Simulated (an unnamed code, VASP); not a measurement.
**Cross-check of BaS between VASP and the unnamed code**

Aim: how closely do two programs agree when they are given the same cell, functional and k mesh?

Method: plane waves, with VASP 6.6.1 beside it; band structure at PBE0, in the unnamed code.

## 1. Starting point

Symmetry: Fm-3m, No. 225, cubic system. Conventional cell: a = 6.388 Å, b = 6.388 Å, c = 6.388 Å, α = 90.00°, β = 90.00°, γ = 90.00°. Ba has 6 S at 3.19 Å nearest. Nearest to S lie 6 Ba at 3.19 Å. Farther neighbours and most contacts between anions are not listed.

Structure file:

```cif
data_structure
_symmetry_space_group_name_H-M 'P 1'
_symmetry_Int_Tables_number 1
_cell_length_a 4.5166
_cell_length_b 4.5166
_cell_length_c 4.5166
_cell_angle_alpha 60.000
_cell_angle_beta 60.000
_cell_angle_gamma 60.000
_cell_volume 65.15
loop_
_atom_site_label
_atom_site_type_symbol
_atom_site_fract_x
_atom_site_fract_y
_atom_site_fract_z
_atom_site_occupancy
Ba1 Ba 0.00000 0.00000 0.00000 1
S2 S 0.50000 0.50000 0.50000 1
```

## 2. VASP: band structure, PBE0

Levels along a path test the potential and the projectors away from the mesh points.

Lines of VASP's logs that name or quote its potential files are left out.

Input file INCAR:

```
SYSTEM = BaS
PREC = Accurate
ENCUT = 350
EDIFF = 1E-06
NELM = 100
ISMEAR = 0
SIGMA = 0.03
LREAL = .FALSE.
ALGO = Normal
LHFCALC = .TRUE.
AEXX = 0.25
GGA = PE
LASPH = .TRUE.
NBANDS = 14
PRECFOCK = Fast
HFRCUT = -1
LORBIT = 11
LWAVE = .FALSE.
LCHARG = .FALSE.
KPAR = 4
```

Input file POSCAR:

```
BaS
1.0
    0.0000000000      3.1937500000      3.1937500000
    3.1937500000      0.0000000000      3.1937500000
    3.1937500000      3.1937500000      0.0000000000
Ba S
1 1
Direct
    0.0000000000      0.0000000000      0.0000000000
    0.5000000000      0.5000000000      0.5000000000
```

Input file KPOINTS:

```
Automatic mesh
0
Gamma
4 4 4
0 0 0
```

Input file KPOINTS_OPT:

```
Line mode
10
Line-mode
Reciprocal
  0.00000000   0.00000000   0.00000000 GAMMA
  0.50000000   0.00000000   0.50000000 X

  0.50000000   0.00000000   0.50000000 X
  0.50000000   0.25000000   0.75000000 W

  0.50000000   0.25000000   0.75000000 W
  0.37500000   0.37500000   0.75000000 K

  0.37500000   0.37500000   0.75000000 K
  0.00000000   0.00000000   0.00000000 GAMMA

  0.00000000   0.00000000   0.00000000 GAMMA
  0.50000000   0.50000000   0.50000000 L

  0.50000000   0.50000000   0.50000000 L
  0.62500000   0.25000000   0.62500000 U

  0.62500000   0.25000000   0.62500000 U
  0.50000000   0.25000000   0.75000000 W

  0.50000000   0.25000000   0.75000000 W
  0.50000000   0.50000000   0.50000000 L

  0.50000000   0.50000000   0.50000000 L
  0.37500000   0.37500000   0.75000000 K

  0.62500000   0.25000000   0.62500000 U
  0.50000000   0.00000000   0.50000000 X
```

The projector-augmented-wave data sets are Ba_sv and S (PBE family, release 64).

Command:

```console
$ mpirun -np 4 vasp_std
```

Numbers of over 12 decimals in the logs are rounded to 6 here.

Log:

```text
[banner, memory and clock lines left out]
running    4 mpi-ranks, on    1 nodes
 distrk:  each k-point on    1 cores,    4 groups
 distr:  one band on    1 cores,    1 groups

 POSCAR found type information on POSCAR BaS
 POSCAR found :  2 types and       2 ions
 LDA part: xc-table for (Slater+PW92), standard interpolation
 found WAVECAR, reading the header
 POSCAR, INCAR and KPOINTS ok, starting setup
 FFT: planning ... GRIDC
 FFT: planning ... GRID_SOFT
 FFT: planning ... GRID
 HFRCUT set to (new)   9.984846
 reading WAVECAR
 the WAVECAR file was read successfully
 initial charge from wavefunction
 entering main loop
       N       E                     dE             d eps       ncg     rms          rms(c)
DAV:   1    -0.121018129093E+02   -0.12102E+02   -0.45715E-01   236   0.576E+00    0.231E+00
DAV:   2    -0.121077785402E+02   -0.59656E-02   -0.23833E-02   272   0.109E+00    0.166E+00
DAV:   3    -0.121034547735E+02    0.43238E-02   -0.58569E-03   248   0.499E-01    0.104E+00
DAV:   4    -0.121032654472E+02    0.18933E-03   -0.22011E-03   266   0.270E-01    0.720E-01
DAV:   5    -0.121032184750E+02    0.46972E-04   -0.20884E-04   288   0.860E-02    0.441E-01
DAV:   6    -0.121031525846E+02    0.65890E-04   -0.40029E-05   248   0.435E-02    0.235E-01
DAV:   7    -0.121031361635E+02    0.16421E-04   -0.22550E-05   254   0.319E-02    0.116E-01
DAV:   8    -0.121031328429E+02    0.33206E-05   -0.51659E-06   254   0.176E-02    0.561E-02
DAV:   9    -0.121031320481E+02    0.79486E-06   -0.14750E-06   190   0.107E-02
   1 F= -.12103132E+02 E0= -.12103132E+02  d E =-.779496E-23
 Start KPOINTS_OPT (optional k-point list driver)
k-point batch [1-8\100]
       N       E                     dE             ncg
DAV:   1    -0.420083121781E+03   -0.16635E+04      224
DAV:   2    -0.109898209011E+04   -0.67890E+03      278
DAV:   3    -0.116257484019E+04   -0.63593E+02      276
DAV:   4    -0.116378619387E+04   -0.12114E+01      312
DAV:   5    -0.116380281186E+04   -0.16618E-01      296
DAV:   6    -0.116380296106E+04   -0.14921E-03      316
DAV:   7    -0.116380296254E+04   -0.14740E-05      224
DAV:   8    -0.116380296259E+04   -0.56727E-07      178
[...]
k-point batch [97-100\100]
       N       E                     dE             ncg
DAV:   1     0.144032773971E+04   -0.20547E+04      112
DAV:   2     0.113562367964E+04   -0.30470E+03      144
DAV:   3     0.110660157209E+04   -0.29022E+02      142
DAV:   4     0.110596158621E+04   -0.63999E+00      160
DAV:   5     0.110594442667E+04   -0.17160E-01      160
DAV:   6     0.110594393582E+04   -0.49086E-03      154
DAV:   7     0.110594392056E+04   -0.15261E-04      142
DAV:   8     0.110594392007E+04   -0.49288E-06      112
```

OUTCAR, selected parts (step 2):

```text
ion  position               nearest neighbor table
   1  0.000  0.000  0.000-   2 3.19   2 3.19   2 3.19   2 3.19   2 3.19   2 3.19
   2  0.500  0.500  0.500-   1 3.19   1 3.19   1 3.19   1 3.19   1 3.19   1 3.19

  LATTYP: Found a face centered cubic cell.
 ALAT       =     6.3875000000

 Subroutine GETGRP returns: Found 48 space group operations
 (whereof 48 operations were pure point group operations)

The static configuration has the point symmetry O_h .

 Found      8 irreducible k-points:

   k-points           NKPTS =      8   k-points in BZ     NKDIM =     64   number of bands    NBANDS=     14

   dimension x,y,z NGX =    28 NGY =   28 NGZ =   28
   dimension x,y,z NGXF=    56 NGYF=   56 NGZF=   56

   ENCUT  =  350.0 eV  25.72 Ry    5.07 a.u.   6.89  6.89  6.89*2*pi/ulx,y,z

   NELECT =      16.0000    total number of electrons

 k-points in reciprocal lattice and weights: Automatic mesh
   0.00000000  0.00000000  0.00000000       0.016
   0.25000000  0.00000000  0.00000000       0.125
   0.50000000  0.00000000  0.00000000       0.062
   0.25000000  0.25000000  0.00000000       0.094
   0.50000000  0.25000000  0.00000000       0.375
  -0.25000000  0.25000000  0.00000000       0.188
   0.50000000  0.50000000  0.00000000       0.047
  -0.25000000  0.50000000  0.25000000       0.094

  exchange ACFDT corr.  =         0.00000000  see jH, gK, PRB 81, 115126

 average (electrostatic) potential at core
       1 -32.8718       2 -83.5737

 E-fermi :   0.6337

 k-point     1 :       0.0000    0.0000    0.0000
  band No.  band energies     occupation
    ...
      4     -11.4160      2.00000
      5     -11.0659      2.00000
      6       0.4301      2.00000
      7       0.4301      2.00000
      8       0.4301      2.00000
      9       5.6849      0.00000
     10       6.0693      0.00000
     11       6.0693      0.00000
     12       6.0693      0.00000
     13       7.0151      0.00000
    ...

 k-point     2 :       0.2500    0.0000    0.0000
  band No.  band energies     occupation
    ...
      4     -11.4345      2.00000
      5     -10.0321      2.00000
      6      -0.8066      2.00000
      7      -0.2426      2.00000
      8      -0.2426      2.00000
      9       6.2606      0.00000
     10       7.0193      0.00000
     11       7.0193      0.00000
     12       7.5742      0.00000
     13       8.7247      0.00000
    ...

 k-point     3 :       0.5000    0.0000    0.0000
  band No.  band energies     occupation
    ...
      4     -11.4514      2.00000
      5      -9.5023      2.00000
      6      -1.6994      2.00000
      7      -0.7613      2.00000
      8      -0.7613      2.00000
      9       7.7781      0.00000
     10       7.8705      0.00000
     11       8.7311      0.00000
     12       8.7311      0.00000
     13      11.2831      0.00000
    ...

  energy-cutoff  :      350.00
  volume of cell :       65.15
      direct lattice vectors                 reciprocal lattice vectors
     0.000000000  3.193750000  3.193750000    -0.156555773  0.156555773  0.156555773
     3.193750000  0.000000000  3.193750000     0.156555773 -0.156555773  0.156555773
     3.193750000  3.193750000  0.000000000     0.156555773  0.156555773 -0.156555773

 POSITION                                       TOTAL-FORCE (eV/Angst)
 -----------------------------------------------------------------------------------
      0.00000      0.00000      0.00000         0.000000     -0.000000      0.000000
      3.19375      3.19375      3.19375        -0.000000      0.000000     -0.000000
 -----------------------------------------------------------------------------------
    total drift:                               -0.000000      0.000000     -0.000001

  FREE ENERGIE OF THE ION-ELECTRON SYSTEM (eV)
  ---------------------------------------------------
  free  energy   TOTEN  =       -12.1031320481 eV

  energy  without entropy=      -12.1031320481  energy(sigma->0) =      -12.10313205

 total charge
# of ion       s       p       d       tot
------------------------------------------
    1        2.007   5.625   0.245   7.878
    2        1.312   2.452   0.000   3.764
--------------------------------------------------
tot          3.319   8.078   0.245  11.642

[... 3 further parts left out ...]
```

The k-mesh is coarse for unscreened exact exchange, which converges slowly with it. Harder data sets than Ba_sv exist (the GW ones), and pressures, volumes and forces can shift noticeably with them.

(Part 1 of 2 ends here.)

[Lines on the potential files, build, host, timing and source positions are cut from VASP's logs without a mark.]

[Logs are printed without paths, hosts, clocks, repeated set-up lines and the standing remarks that a program may print on its own settings, such as how far it seeks lower states.]

[Hosts, paths, dates, database ids (printed as entryN), source tags and the programs' standing remarks are cut or masked in the printed files.]
